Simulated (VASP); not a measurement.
# Li2Pd (P6/mmm) in VASP: further runs, part 2 of 2

VASP 6.6.1. Earlier steps stand in the parts before.

### 4 Single point, PBEsol (12.75 Å³/atom)

This run uses another cell than the first one, of 12.75 Å³/atom.

Contents of INCAR:

```
SYSTEM = Li2Pd
  PREC = Accurate
  ENCUT = 520
  EDIFF = 1E-6
  ISMEAR = 0
  SIGMA = 0.1
  LREAL = .FALSE.
  LASPH = .TRUE.
  NELM = 60
  ALGO = Fast
  ISIF = 2
  LWAVE = .FALSE.
  LCHARG = .TRUE.
  GGA = PS
  LELF = .TRUE.
  LVHAR = .TRUE.
  NBANDS = 15
```

Contents of KPOINTS:

```
regular mesh
0
G
  12 12 16
  0 0 0
```

Contents of POSCAR:

```
Li2Pd
1.0
    4.0962300626      0.0000000000      0.0000000000
   -2.0481150313      3.5474392939      0.0000000000
    0.0000000000      0.0000000000      2.6314544524
Li Pd
2 1
Direct
    0.3333333333      0.6666666667      0.5000000000
    0.6666666667      0.3333333333      0.5000000000
    0.0000000000      0.0000000000      0.0000000000
```

Potentials or basis: VASP PAW PBE potentials, release 64 (Li_sv, Pd).

Launch:

```bash
cat potpaw_PBE.64/Li_sv/POTCAR potpaw_PBE.64/Pd/POTCAR > POTCAR
mpirun -np 1 vasp_std > vasp.out
```

OUTCAR:

```text
SYSTEM = Li2Pd
   PREC = Accurate
   ENCUT = 520
   EDIFF = 1E-6
   ISMEAR = 0
   LREAL = .FALSE.
   LASPH = .TRUE.
   NELM = 60
   ISIF = 2
   GGA = PS

 ion  position               nearest neighbor table
   1  0.333  0.667  0.500-   2 2.36   2 2.36   2 2.36   3 2.71   3 2.71   3 2.71   3 2.71   3 2.71
                             3 2.71
   2  0.667  0.333  0.500-   1 2.36   1 2.36   1 2.36   3 2.71   3 2.71   3 2.71   3 2.71   3 2.71
                             3 2.71
   3  0.000  0.000  0.000-   1 2.71   2 2.71   1 2.71   2 2.71   1 2.71   1 2.71   2 2.71   2 2.71
                             2 2.71   2 2.71   1 2.71   1 2.71

  LATTYP: Found a hexagonal cell.
 ALAT       =     4.0962300626
 C/A-ratio  =     0.6424088521

  Lattice vectors:

 A1 = (   4.0962300626,   0.0000000000,   0.0000000000)
 A2 = (  -2.0481150313,   3.5474392939,   0.0000000000)
 A3 = (   0.0000000000,   0.0000000000,   2.6314544524)

Analysis of symmetry for initial positions (statically):
=====================================================================
 Subroutine PRICEL returns:
 Original cell was already a primitive cell.

 Routine SETGRP: Setting up the symmetry group for a
 hexagonal supercell.

 Subroutine GETGRP returns: Found 24 space group operations
 (whereof 24 operations were pure point group operations)
 out of a pool of 24 trial point group operations.

The static configuration has the point symmetry D_6h.

Analysis of symmetry for dynamics (positions and initial velocities):
=====================================================================
 Subroutine PRICEL returns:
 Original cell was already a primitive cell.

 Routine SETGRP: Setting up the symmetry group for a
 hexagonal supercell.

 Subroutine GETGRP returns: Found 24 space group operations
 (whereof 24 operations were pure point group operations)
 out of a pool of 24 trial point group operations.

The dynamic configuration has the point symmetry D_6h.

 Subroutine INISYM returns: Found 24 space group operations
 (whereof 24 operations are pure point group operations),
 and found     1 'primitive' translations

[... 129 lines left out ...]
 Gauss-broadening in eV      SIGMA  =   0.10
  energy-cutoff  :      520.00
  volume of cell :       38.24
 maximum number of plane-waves:      1078
   NGX = 15   NGY = 15   NGZ =  9

 number of electron      15.9999991 magnetization

 Free energy of the ion-electron system (eV)
  ---------------------------------------------------
  ext. energy  EPLUGINS =         0.00000000
  ---------------------------------------------------
  free energy    TOTEN  =       -10.86669588 eV

  energy without entropy =      -10.86447238  energy(sigma->0) =      -10.86558413

 E-fermi :   5.2671     XC(G=0): -10.3638

 val. band max:        5.2351652757   @ k =   0.2500   0.1667   0.0625
 cond. band min:       5.2681159043   @ k =   0.3333   0.0000   0.0000
 fundamental gap:      0.0329506286
 Fermi energy:         5.2670519713

 k-point     1 :       0.0000    0.0000    0.0000
  band No.  band energies     occupation
      1     -39.8645      2.00000
      2     -39.7265      2.00000
      3      -0.2639      2.00000
      4       1.1353      2.00000
      5       1.9641      2.00000
      6       1.9641      2.00000
      7       4.1092      2.00000
      8       4.1092      2.00000
      9       9.5570      0.00000
     10       9.5571      0.00000
     11      11.1153      0.00000
     12      11.1153      0.00000
     13      14.8814      0.00000
     14      16.4749      0.00000
[... 401 lines left out ...]
      2     -39.7545      2.00000
      3       0.3799      2.00000
      4       1.5169      2.00000
      5       2.2285      2.00000
      6       2.5775      2.00000
      7       3.8450      2.00000
      8       3.9114      2.00000
      9       5.4578      0.00699
     10       6.8310      0.00000
     11      12.7965      0.00000
     12      15.7841      0.00000
     13      16.7548      0.00000
     14      17.9653      0.00000
     15      20.4716      0.00000

 [... further k-points ...]

------------------------ aborting loop because EDIFF is reached ----------------------------------------

  FORCE on cell =-STRESS in cart. coord.  units (eV):
  Direction    XX          YY          ZZ          XY          YZ          ZX
  --------------------------------------------------------------------------------------
  -------------------------------------------------------------------------------------
  Total        0.8900383      0.8900383      0.8460499      0.0000000      0.0000000      0.0000000
  in kB       37.2927234     37.2927234     35.4496052      0.0000000      0.0000000      0.0000000
  external PRESSURE =      36.6783507 kB  Pullay stress =       0.0000000 kB

 VOLUME and BASIS-vectors are now :
 -----------------------------------------------------------------------------
  energy-cutoff  :      520.00
  volume of cell :       38.24
      direct lattice vectors                 reciprocal lattice vectors
     4.096230063  0.000000000  0.000000000     0.244126913  0.140946739  0.000000000
    -2.048115031  3.547439294  0.000000000     0.000000000  0.281893478  0.000000000
     0.000000000  0.000000000  2.631454452     0.000000000  0.000000000  0.380017978

 POSITION                                       TOTAL-FORCE (eV/Angst)
 -----------------------------------------------------------------------------------
     -0.00000      2.36496      1.31573         0.000000      0.000000     -0.000000
      2.04812      1.18248      1.31573         0.000000     -0.000000      0.000000
      0.00000      0.00000      0.00000        -0.000000      0.000000      0.000000
 -----------------------------------------------------------------------------------
    total drift:                                0.000000      0.000000      0.000000

  FREE ENERGIE OF THE ION-ELECTRON SYSTEM (eV)
  ---------------------------------------------------
  free  energy   TOTEN  =       -10.8666958780 eV

  energy  without entropy=      -10.8644723794  energy(sigma->0) =      -10.86558413
```

Wall time 2.1 min (1 thread of AMD EPYC 7R43 (Zen 3), shared host); peak memory 0.18 GiB.

Results:

```yaml
Free_energy: -10.8667 eV
Band_gap_on_the_k_mesh: zero (bands 8 and 9 overlap by 2.58 eV)
```

Caveat: the cutoff is under 1.25 times the usual one of these potentials, so pressure, stress and relaxed cells hold a basis-set (Pulay) error; the PAW data sets were made with another functional, which shifts forces and pressure a little.

### 5 Single point, PBEsol (13.15 Å³/atom)

This run uses another cell than the first one, of 13.15 Å³/atom.

Contents of INCAR:

```
PREC = Accurate
ENCUT = 520
EDIFF = 1E-6
ISMEAR = 0
SIGMA = 0.1
LREAL = False
LASPH = True
NELM = 100
ALGO = Normal
ISIF = 2
LWAVE = False
LCHARG = False
GGA = PS
NBANDS = 15
```

Contents of KPOINTS:

```
Automatic mesh
0
Gamma
  12 12 16
```

Contents of POSCAR:

```
Li2Pd
1.0
    4.1485022479      0.0000000000      0.0000000000
   -2.0742511239      3.5927083343      0.0000000000
    0.0000000000      0.0000000000      2.6474377643
Li Pd
2 1
Direct
    0.3333333333      0.6666666667      0.5000000000
    0.6666666667      0.3333333333      0.5000000000
    0.0000000000      0.0000000000      0.0000000000
```

Potentials or basis: VASP PAW PBE potentials, release 64 (Li_sv, Pd).

Launch:

```bash
cat potpaw_PBE.64/Li_sv/POTCAR potpaw_PBE.64/Pd/POTCAR > POTCAR
mpirun -np 1 vasp_std > vasp.out
```

OUTCAR:

```text
PREC = Accurate
   ENCUT = 520
   EDIFF = 1E-6
   ISMEAR = 0
   LREAL = False
   LASPH = True
   NELM = 100
   ISIF = 2
   GGA = PS

 ion  position               nearest neighbor table
   1  0.333  0.667  0.500-   2 2.40   2 2.40   2 2.40   3 2.74   3 2.74   3 2.74   3 2.74   3 2.74
                             3 2.74
   2  0.667  0.333  0.500-   1 2.40   1 2.40   1 2.40   3 2.74   3 2.74   3 2.74   3 2.74   3 2.74
                             3 2.74
   3  0.000  0.000  0.000-   1 2.74   2 2.74   1 2.74   2 2.74   1 2.74   1 2.74   2 2.74   2 2.74
                             2 2.74   2 2.74   1 2.74   1 2.74

  LATTYP: Found a hexagonal cell.
 ALAT       =     4.1485022479
 C/A-ratio  =     0.6381671278

  Lattice vectors:

 A1 = (   4.1485022479,   0.0000000000,   0.0000000000)
 A2 = (  -2.0742511239,   3.5927083343,   0.0000000000)
 A3 = (   0.0000000000,   0.0000000000,   2.6474377643)

Analysis of symmetry for initial positions (statically):
=====================================================================
 Subroutine PRICEL returns:
 Original cell was already a primitive cell.

 Routine SETGRP: Setting up the symmetry group for a
 hexagonal supercell.

 Subroutine GETGRP returns: Found 24 space group operations
 (whereof 24 operations were pure point group operations)
 out of a pool of 24 trial point group operations.

The static configuration has the point symmetry D_6h.

Analysis of symmetry for dynamics (positions and initial velocities):
=====================================================================
 Subroutine PRICEL returns:
 Original cell was already a primitive cell.

 Routine SETGRP: Setting up the symmetry group for a
 hexagonal supercell.

 Subroutine GETGRP returns: Found 24 space group operations
 (whereof 24 operations were pure point group operations)
 out of a pool of 24 trial point group operations.

The dynamic configuration has the point symmetry D_6h.

 Subroutine INISYM returns: Found 24 space group operations
 (whereof 24 operations are pure point group operations),
 and found     1 'primitive' translations

----------------------------------------------------------------------------------------

                                     Primitive cell

  volume of cell :      39.4584

  direct lattice vectors                    reciprocal lattice vectors
     4.148502248  0.000000000  0.000000000     0.241050852  0.139170774  0.000000000
    -2.074251124  3.592708334  0.000000000     0.000000000  0.278341548  0.000000000
     0.000000000  0.000000000  2.647437764     0.000000000  0.000000000  0.377723705

  length of vectors
     4.148502248  4.148502248  2.647437764     0.278341548  0.278341548  0.377723705

  position of ions in fractional coordinates (direct lattice)
     0.333333333  0.666666667  0.500000000
     0.666666667  0.333333333  0.500000000
     0.000000000  0.000000000  0.000000000

  ion indices of the primitive-cell ions
   primitive index   ion index
                 1           1
                 2           2
                 3           3

----------------------------------------------------------------------------------------

 KPOINTS: Automatic mesh

Automatic generation of k-mesh.
 Grid dimensions read from file:
 generate k-points for:   12   12   16
[... 48 lines left out ...]
   total plane-waves  NPLWV =  20480
   dimension x,y,z NGX =    32 NGY =   32 NGZ =   20
   dimension x,y,z NGXF=    64 NGYF=   64 NGZF=   40
   ions per type =               2   1
   NGX,Y,Z   is equivalent  to a cutoff of  12.82, 12.82, 12.56 a.u.
   NGXF,Y,Z  is equivalent  to a cutoff of  25.65, 25.65, 25.12 a.u.
 SYSTEM =  unknown system
   PREC   = accura    normal or accurate (medium, high low for compatibility)
   ISTART =      0    job   : 0-new  1-cont  2-samecut
   ICHARG =      2    charge: 1-file 2-atom 10-const
   ISPIN  =      1    spin polarized calculation?
   LNONCOLLINEAR =      F non collinear calculations
   LSORBIT =      F    spin-orbit coupling
   LASPH  =      T    aspherical Exc in radial PAW
   ENCUT  =  520.0 eV  38.22 Ry    6.18 a.u.   7.71  7.71  4.92*2*pi/ulx,y,z
   NELM   =    100;   NELMIN=  2; NELMDL= -5     # of ELM steps
   EDIFF  = 0.1E-05   stopping-criterion for ELM
   LREAL  =      F    real-space projection
   EDIFFG = 0.1E-04   stopping-criterion for IOM
   NSW    =      0    number of steps for IOM
   IBRION =     -1    ionic relax: 0-MD 1-quasi-New 2-CG
   NFREE  =      0    steps in history (QN), initial steepest desc. (CG)
   ISIF   =      2    stress and relaxation
   ISYM   =      2    0-nonsym 1-usesym 2-fastsym
   POTIM  = 0.5000    time-step for ionic-motion
   TEBEG  =    0.0;   TEEND  =   0.0 temperature during run
   PSTRESS=    0.0 pullay stress
   NELECT =      16.0000    total number of electrons
   NUPDOWN=      -1.0000    fix difference up-down
   EMIN   =  10.00;   EMAX   =-10.00  energy-range for DOS
   EFERMI =   0.00;   METHOD = LEGACY
   ISMEAR =     0;   SIGMA  =   0.10  broadening in eV -4-tet -1-fermi 0-gaus
   EFERMI_NEDOS =   21; number of points for ismear=-14 and -15
   IALGO  =     38    algorithm
   IMIX   =      4    mixing-type and parameters
     AMIX     =   0.40;   BMIX     =  1.00
     AMIX_MAG =   1.60;   BMIX_MAG =  1.00
  volume/ion in A,a.u.               =      13.15        88.76
  Fermi-wavevector in a.u.,A,eV,Ry     =   1.211719  2.289816 19.976920  1.468262
  Thomas-Fermi vector in A             =   2.347225
   LORBIT       =      0    0 simple, 1 ext, 2 COOP (PROOUT), +10 PAW based schemes
   GGA     = PS    functional components
   LHFCALC =     F    Hartree Fock is set to
   AEXX    =    0.0000 exact exchange contribution
   IVDW    =     0    specifies the selected vdW correction
   LEPSILON=     F    determine dielectric tensor
   LRPA    =     F    only Hartree local field effects (RPA)
 non-spin polarized calculation
 Gauss-broadening in eV      SIGMA  =   0.10
  energy-cutoff  :      520.00
  volume of cell :       39.46
 maximum number of plane-waves:      1102
 NGX is ok and might be reduce to    32
   NGX = 15   NGY = 15   NGZ =  9

 number of electron      15.9999995 magnetization

 Free energy of the ion-electron system (eV)
  ---------------------------------------------------
  ext. energy  EPLUGINS =         0.00000000
  ---------------------------------------------------
  free energy    TOTEN  =       -10.88860141 eV

  energy without entropy =      -10.88633732  energy(sigma->0) =      -10.88746937

 E-fermi :   4.9882     XC(G=0): -10.2219

 val. band max:        4.9699853257   @ k =   0.3333   0.0000   0.0000
 cond. band min:       5.0332143834   @ k =   0.4167  -0.0000   0.1875
 fundamental gap:      0.0632290577
 Fermi energy:         4.9882293810

 k-point     1 :       0.0000    0.0000    0.0000
  band No.  band energies     occupation
      1     -40.1550      2.00000
      2     -40.0328      2.00000
      3      -0.4329      2.00000
      4       0.9834      2.00000
      5       1.7997      2.00000
      6       1.7997      2.00000
      7       3.8763      2.00000
      8       3.8763      2.00000
      9       9.1760      0.00000
     10       9.1760      0.00000
     11      10.6872      0.00000
     12      10.6872      0.00000
     13      14.3721      0.00000
     14      15.8128      0.00000
[... 401 lines left out ...]
      2     -40.0573      2.00000
      3       0.2229      2.00000
      4       1.3470      2.00000
      5       2.0365      2.00000
      6       2.3837      2.00000
      7       3.6221      2.00000
      8       3.6858      2.00000
      9       5.1585      0.01605
     10       6.5295      0.00000
     11      12.2677      0.00000
     12      15.2581      0.00000
     13      16.2600      0.00000
     14      17.5803      0.00000
     15      19.8232      0.00000

 [... further k-points ...]

------------------------ aborting loop because EDIFF is reached ----------------------------------------

  FORCE on cell =-STRESS in cart. coord.  units (eV):
  Direction    XX          YY          ZZ          XY          YZ          ZX
  --------------------------------------------------------------------------------------
  -------------------------------------------------------------------------------------
  Total        0.4187536      0.4187536      0.3648538      0.0000000      0.0000000      0.0000000
  in kB       17.0031759     17.0031759     14.8146181      0.0000000      0.0000000      0.0000000
  external PRESSURE =      16.2736566 kB  Pullay stress =       0.0000000 kB

 VOLUME and BASIS-vectors are now :
 -----------------------------------------------------------------------------
  energy-cutoff  :      520.00
  volume of cell :       39.46
      direct lattice vectors                 reciprocal lattice vectors
     4.148502248  0.000000000  0.000000000     0.241050852  0.139170774  0.000000000
    -2.074251124  3.592708334  0.000000000     0.000000000  0.278341548  0.000000000
     0.000000000  0.000000000  2.647437764     0.000000000  0.000000000  0.377723705

 POSITION                                       TOTAL-FORCE (eV/Angst)
 -----------------------------------------------------------------------------------
     -0.00000      2.39514      1.32372        -0.000000      0.000000      0.000000
      2.07425      1.19757      1.32372         0.000000     -0.000000      0.000000
      0.00000      0.00000      0.00000        -0.000000      0.000000      0.000000
 -----------------------------------------------------------------------------------
    total drift:                                0.000000     -0.000000     -0.000000

  FREE ENERGIE OF THE ION-ELECTRON SYSTEM (eV)
  ---------------------------------------------------
  free  energy   TOTEN  =       -10.8886014081 eV

  energy  without entropy=      -10.8863373247  energy(sigma->0) =      -10.88746937
```

OSZICAR:

```text
N       E                     dE             d eps       ncg     rms          rms(c)
DAV:   1     0.783718967535E+02    0.78372E+02   -0.71088E+03  5130   0.110E+03
DAV:   2    -0.392862454046E+01   -0.82301E+02   -0.74748E+02  6194   0.244E+02
DAV:   3    -0.112800452356E+02   -0.73514E+01   -0.72043E+01  9744   0.491E+01
DAV:   4    -0.113801997330E+02   -0.10015E+00   -0.10009E+00  5817   0.809E+00
DAV:   5    -0.113817286224E+02   -0.15289E-02   -0.15288E-02  7520   0.768E-01    0.607E+00
DAV:   6    -0.110802552220E+02    0.30147E+00   -0.22618E+00  5655   0.148E+01    0.237E+00
DAV:   7    -0.109013004370E+02    0.17895E+00   -0.35930E-01  5536   0.602E+00    0.804E-01
DAV:   8    -0.108898026002E+02    0.11498E-01   -0.16758E-02  7313   0.854E-01    0.350E-01
DAV:   9    -0.108885283290E+02    0.12743E-02   -0.65322E-03  6695   0.704E-01    0.796E-02
DAV:  10    -0.108886043988E+02   -0.76070E-04   -0.16524E-04  6297   0.120E-01    0.225E-02
DAV:  11    -0.108886016304E+02    0.27683E-05   -0.30692E-05  7083   0.543E-02    0.275E-03
DAV:  12    -0.108886014081E+02    0.22232E-06   -0.53226E-07  5013   0.787E-03
   1 F= -.10888601E+02 E0= -.10887469E+02  d E =-.226408E-02
```

Wall time 88 s (1 thread of AMD EPYC 7R43 (Zen 3), shared host); peak memory 0.19 GiB.

Results:

```yaml
Free_energy: -10.8886 eV
Band_gap_on_the_k_mesh: zero (bands 8 and 9 overlap by 2.57 eV)
```

Caveat: the cutoff is under 1.25 times the usual one of these potentials, so pressure, stress and relaxed cells hold a basis-set (Pulay) error; the PAW data sets were made with another functional, which shifts forces and pressure a little.

### 6 The runs side by side

| cell | gap on the mesh (eV) |
| --- | --- |
| a = 3.988, b = 3.988, c = 2.599 Å, angles 90.0, 90.0, 120.0°, 3 atoms | none |
| a = 4.043, b = 4.043, c = 2.615 Å, angles 90.0, 90.0, 120.0°, 3 atoms | none |
| a = 4.096, b = 4.096, c = 2.631 Å, angles 90.0, 90.0, 120.0°, 3 atoms | none |
| a = 4.149, b = 4.149, c = 2.647 Å, angles 90.0, 90.0, 120.0°, 3 atoms | none |

Alike in all rows: task single point; level PBEsol; potentials or basis VASP PAW PBE potentials, release 64 (Li_sv, Pd); no spin polarisation; k mesh 12 × 12 × 16; cutoff (eV) 520; smearing gaussian 0.1 eV.

Caveats: the cutoff is under 1.25 times the usual one of these potentials, so pressure, stress and relaxed cells hold a basis-set (Pulay) error; the PAW data sets were made with another functional, which shifts forces and pressure a little.

Absolute energies hang on the potentials; compare differences alone.
